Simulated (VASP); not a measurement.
## TiPd: equation of state with PBE

The system is TiPd.

```xyz
2
Lattice="2.8147 0.0000 0.0000 0.0000 2.8147 0.0000 0.0000 0.0000 3.8658" Properties=species:S:1:pos:R:3 pbc="T T T"
Pd    1.4074    1.4074    1.9329
Ti    0.0000    0.0000    0.0000
```

The cell comes from a database or a generator and needn't be the stable form of this composition.

```json
{"Program": "VASP 6.6.1", "Task": "equation of state", "Functional": "PBE", "Potentials or basis": "VASP PAW PBE potentials, release 64 (Pd, Ti_sv)", "Cutoff": "520 eV", "k mesh": "9 × 9 × 7", "Occupations": "fermi-dirac, width 0.05 eV", "Spin": "no spin polarisation", "Further INCAR settings": "ALGO = Normal; EDIFF = 1e-07; NBANDS = 18"}
```

```yaml
Equilibrium_volume: 15.60 Å³/atom
Bulk_modulus_at_fixed_shape_and_positions: 155 GPa
Pressure_derivative_of_the_bulk_modulus: 4.6
```

Energy against volume, from the lowest point:
| volume (Å³/atom) | energy (meV/atom) |
| --- | --- |
| 14.395 | 52.11 |
| 14.701 | 27.81 |
| 15.007 | 11.57 |
| 15.313 | 2.55 |
| 15.620 | 0.00 |
| 15.926 | 3.23 |
| 16.232 | 11.66 |

All runs of the series together: 2.1 min on 1 thread of Intel(R) Xeon(R) Platinum 8488C (Sapphire Rapids), on a shared host.

Caveat: the cell was scaled at fixed shape and fractional positions, which overstates the stiffness of a crystal with free parameters, most of all of layers and chains.
